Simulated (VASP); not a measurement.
**Lattice of AgI (Miersite) across functionals and dispersion corrections**

Aim: relax AgI (Miersite) at several levels and hold each cell against experiment. The levels: PBE, LDA and PBE + D3(BJ). The start is a cell from a database of measured crystal structures.

Calculated with VASP 6.6.1; PBE; plane waves and PAW (Ag, I), in the first sound run; inputs show where later runs differ.

This is a report of a sequence of runs, with most program output left out.

## (1) Set-up

Before any relaxation, the start is as follows. Symmetry: F-43m, No. 216, cubic system. Conventional cell: a = 6.499 Å, b = 6.499 Å, c = 6.499 Å, α = 90.00°, β = 90.00°, γ = 90.00°. Nearest to Ag lie 4 I at 2.81 Å. Nearest to I lie 4 Ag at 2.81 Å. Farther neighbours and most contacts between anions are not listed.

Coordinates:

```cif
data_structure
_symmetry_space_group_name_H-M 'F-43m'
_symmetry_Int_Tables_number 216
_cell_length_a 6.4991
_cell_length_b 6.4991
_cell_length_c 6.4991
_cell_angle_alpha 90.000
_cell_angle_beta 90.000
_cell_angle_gamma 90.000
_cell_volume 274.51
loop_
_atom_site_label
_atom_site_type_symbol
_atom_site_symmetry_multiplicity
_atom_site_Wyckoff_symbol
_atom_site_fract_x
_atom_site_fract_y
_atom_site_fract_z
_atom_site_occupancy
Ag1 Ag 4 d 0.25000 0.25000 0.75000 1
I1 I 4 a 0.00000 0.00000 0.00000 1
```

## (2) Relaxation with PBE

The start need not lie at this functional's minimum. ISIF = 3 frees volume, shape and positions, and EDIFFG sets the threshold on forces and stress at which the search stops. PBE, the usual starting point, adds the gradient of the density.

INCAR

```
SYSTEM = AgI
PREC = Accurate
ENCUT = 520
EDIFF = 1E-06
NELM = 100
ISMEAR = -1
SIGMA = 0.05
LREAL = .FALSE.
ALGO = Normal
GGA = PE
NBANDS = 15
LASPH = .TRUE.
LORBIT = 11
LWAVE = .FALSE.
LCHARG = .FALSE.
KPAR = 2
IBRION = 2
NSW = 60
ISIF = 3
EDIFFG = -0.01
```

POSCAR

```
AgI
1.0
    0.0000000000      3.2495500000      3.2495500000
    3.2495500000      0.0000000000      3.2495500000
    3.2495500000      3.2495500000      0.0000000000
Ag I
1 1
Direct
    0.2500000000      0.2500000000      0.2500000000
    0.0000000000      0.0000000000      0.0000000000
```

KPOINTS

```
Automatic mesh
0
Gamma
7 7 7
0 0 0
```

Potentials, in the order of the species: Ag and I (PBE family, release 64).

Launch:

```
$ mpirun -np 2 vasp_std
```

Elapsed: 60 s, on 2 MPI ranks of Intel Xeon Platinum 8488C (Sapphire Rapids), shared host; peak memory 0.44 GiB; 2 min of CPU time.

The gap is read on the k-mesh alone, so it is an upper bound where the band edges lie off the mesh. The run keeps the 24 symmetry operations of its start, so it cannot find a distortion of lower symmetry.

Relaxation path:

| step | energy less that of the first step (eV) | largest force (eV/Å) | pressure (GPa) | volume (Å³) |
| --- | --- | --- | --- | --- |
| 1 | 0.0000 | 0.0000 | 1.74 | 68.63 |
| 2 | -0.0204 | 0.0000 | 0.10 | 72.39 |
| 3 | -0.0205 | 0.0000 | 0.05 | 72.68 |
| 4 | -0.0201 | 0.0000 | -0.19 | 73.28 |
| 5 | -0.0205 | 0.0000 | -0.06 | 72.81 |
| 6 | -0.0205 | 0.0000 | 0.00 | 72.67 |

| conventional cell, symmetrised | before | after | change |
| --- | --- | --- | --- |
| a (Å) | 6.499 | 6.624 | +1.9 % |
| b (Å) | 6.499 | 6.624 | +1.9 % |
| c (Å) | 6.499 | 6.624 | +1.9 % |
| volume (Å³/atom) | 34.31 | 36.34 | +5.9 % |

The relaxed structure:

```cif
data_structure
_symmetry_space_group_name_H-M 'P 1'
_symmetry_Int_Tables_number 1
_cell_length_a 4.6842
_cell_length_b 4.6842
_cell_length_c 4.6842
_cell_angle_alpha 60.000
_cell_angle_beta 60.000
_cell_angle_gamma 60.000
_cell_volume 72.67
loop_
_atom_site_label
_atom_site_type_symbol
_atom_site_fract_x
_atom_site_fract_y
_atom_site_fract_z
_atom_site_occupancy
Ag1 Ag 0.25000 0.25000 0.25000 1
I2 I 0.00000 0.00000 0.00000 1
```

Numbers from this step:

| Quantity | Value |
| --- | --- |
| electrons | 18 |
| bands | 15 |
| irreducible k-points | 20 |
| symmetry operations | 24 |
| free energy (TOTEN) | -4.791 eV |
| Fermi energy | 3.199 eV |
| pressure | -0.002282 GPa |
| metallic | no |
| valence top at k | 0, 0, 0 |
| conduction bottom at k | 0, 0, 0 |
| least direct gap at k | 0, 0, 0 |
| SCF cycles over all ionic steps | 50 |
| gap on the k-mesh | 1.345 eV |
| least direct gap on the k-mesh | 1.345 eV |

It ends with forces that vanish by symmetry and a pressure of 0.00 GPa. The volume lies +5.9 % from that of the database's start. The conventional cell has a = 6.624 Å.

## (3) Relaxation with LDA

This step: LDA; plane waves and PAW (Ag, I) (VASP 6.6.1).

LDA, the lowest rung, knows the local density alone.

Edit INCAR of step 2 so:

```diff
@@ -9,3 +9,3 @@
 ALGO = Normal
-GGA = PE
+GGA = CA
 NBANDS = 15
```

POSCAR is that of step 2.

KPOINTS is that of step 2.

Launch:

```
$ mpirun -np 2 vasp_std
```

Wall time 59 s (2 MPI ranks); peak memory 0.36 GiB; 1.9 min of CPU time.

The PAW data sets were made with PBE, though LDA sets exist; this is a small mismatch.

Relaxation path:

| step | energy less that of the first step (eV) | largest force (eV/Å) | pressure (GPa) | volume (Å³) |
| --- | --- | --- | --- | --- |
| 1 | 0.0000 | 0.0000 | -2.34 | 68.63 |
| 2 | -0.0352 | 0.0000 | 0.24 | 63.77 |
| 3 | -0.0354 | 0.0000 | 0.07 | 64.13 |
| 4 | -0.0354 | 0.0000 | -0.08 | 64.25 |
| 5 | -0.0354 | 0.0000 | -0.09 | 64.25 |
| 6 | -0.0354 | 0.0000 | -0.08 | 64.23 |
| 7 | -0.0354 | 0.0000 | -0.07 | 64.23 |
| 8 | -0.0354 | 0.0000 | -0.07 | 64.23 |
| 9 | -0.0354 | 0.0000 | -0.08 | 64.23 |
| 10 | -0.0354 | 0.0000 | -0.08 | 64.23 |
| 11 | -0.0354 | 0.0000 | -0.07 | 64.22 |
| 12 | -0.0354 | 0.0000 | -0.06 | 64.21 |
| 13 | -0.0354 | 0.0000 | -0.05 | 64.18 |
| 14 | -0.0354 | 0.0000 | -0.01 | 64.13 |

| conventional cell, symmetrised | before | after | change |
| --- | --- | --- | --- |
| a (Å) | 6.499 | 6.354 | -2.2 % |
| b (Å) | 6.499 | 6.354 | -2.2 % |
| c (Å) | 6.499 | 6.354 | -2.2 % |
| volume (Å³/atom) | 34.31 | 32.07 | -6.5 % |

Final coordinates:

```
Ag I
1.0
     0.00000    3.17701    3.17701
     3.17701    0.00000    3.17701
     3.17701    3.17701    0.00000
Ag I
1 1
Direct
  0.25000 0.25000 0.25000
  0.00000 0.00000 0.00000
```

This step gave:

```
free energy (TOTEN)             : -6.166 eV
Fermi energy                    : 4.180 eV
pressure                        : -0.01227 GPa
SCF cycles over all ionic steps : 60
gap on the k-mesh               : 1.082 eV
least direct gap on the k-mesh  : 1.082 eV
```

It ends at 32.07 Å³/atom, -6.5 % from the start, with -0.01 GPa left. The conventional cell has a = 6.354 Å.

## (4) Relaxation with PBE + D3(BJ)

This step: PBE with D3(BJ); plane waves and PAW (Ag, I) (VASP 6.6.1).

A dispersion term adds the long-range attraction that semilocal functionals lack. D3 with Becke-Johnson damping keeps a finite attraction at short range.

Edit INCAR of step 3 so:

```diff
@@ -9,3 +9,4 @@
 ALGO = Normal
-GGA = CA
+GGA = PE
+IVDW = 12
 NBANDS = 15
```

POSCAR is that of step 3.

KPOINTS is that of step 3.

Launch:

```
$ mpirun -np 2 vasp_std
```

It took 16 s on 2 MPI ranks; peak memory 0.42 GiB.

Little changed from the start: no atom moved by 0.005 Å and no cell edge by 0.1 %.

It ends at 34.31 Å³/atom, under 0.05 % from the start, with -0.05 GPa left. The conventional cell has a = 6.499 Å. Against plain PBE, the dispersion term moves a by -1.9 %.

## (5) The cells as a table

This step: relaxed cells at several levels; plane waves and PAW (VASP 6.6.1).

No new run; the numbers come from the runs before.

Lengths are those of the conventional cell; cost is the wall time of each run, as given at its step, times its ranks, without the set-up around it. Results by level, by row:

| level | volume (Å³/atom) | change from the start (%) | a (Å) | cost (core minutes) |
| --- | --- | --- | --- | --- |
| PBE | 36.34 | 5.9 | 6.624 | 2 |
| LDA | 32.07 | -6.5 | 6.354 | 1.97 |
| PBE + D3(BJ) | 34.31 | 0 | 6.499 | 0.547 |

## (6) Outcome

```
volume, PBE          : 36.34 Å³/atom
volume, LDA          : 32.07 Å³/atom
volume, PBE + D3(BJ) : 34.31 Å³/atom
```

What this shows: For AgI (Miersite) the levels give volumes between 32.07 Å³/atom (LDA) and 36.34 Å³/atom (PBE), a spread of 13.3 %, while the cost of the finished runs spans a factor of 3.7. Against the volume of the start, a cell from experiment, PBE + D3(BJ) comes nearest (under 0.05 %) and LDA lies farthest (-6.5 %); thermal expansion is in that cell alone. Within 2 % of it: PBE + D3(BJ). The costs hold the number of ionic steps as well as the price of the functional. Adding D3(BJ) to PBE changes the volume by -5.6 % (a by -1.9 %). Within 0.02 Å all end in space group F-43m; the runs can't lower the symmetry of the start. Each is a single relaxation on the plane waves of the start cell, so larger changes of volume carry a basis-set error that was not tested here. Zero-point and thermal expansion are not included.

[Lines on the potential files, build, host, timing and source positions are cut from VASP's logs without a mark.]

[Logs are printed without paths, hosts, clocks, repeated set-up lines and the standing remarks that a program may print on its own settings, such as how far it seeks lower states.]

[Hosts, paths, dates, database ids (printed as entryN), source tags and the programs' standing remarks are cut or masked in the printed files.]

[A measured line is paired with the nearest computed mode of its activity, which favours agreement.]

[In band tables of VASP the shares of atoms and orbitals are scaled to a sum of 1 inside the atoms' spheres.]
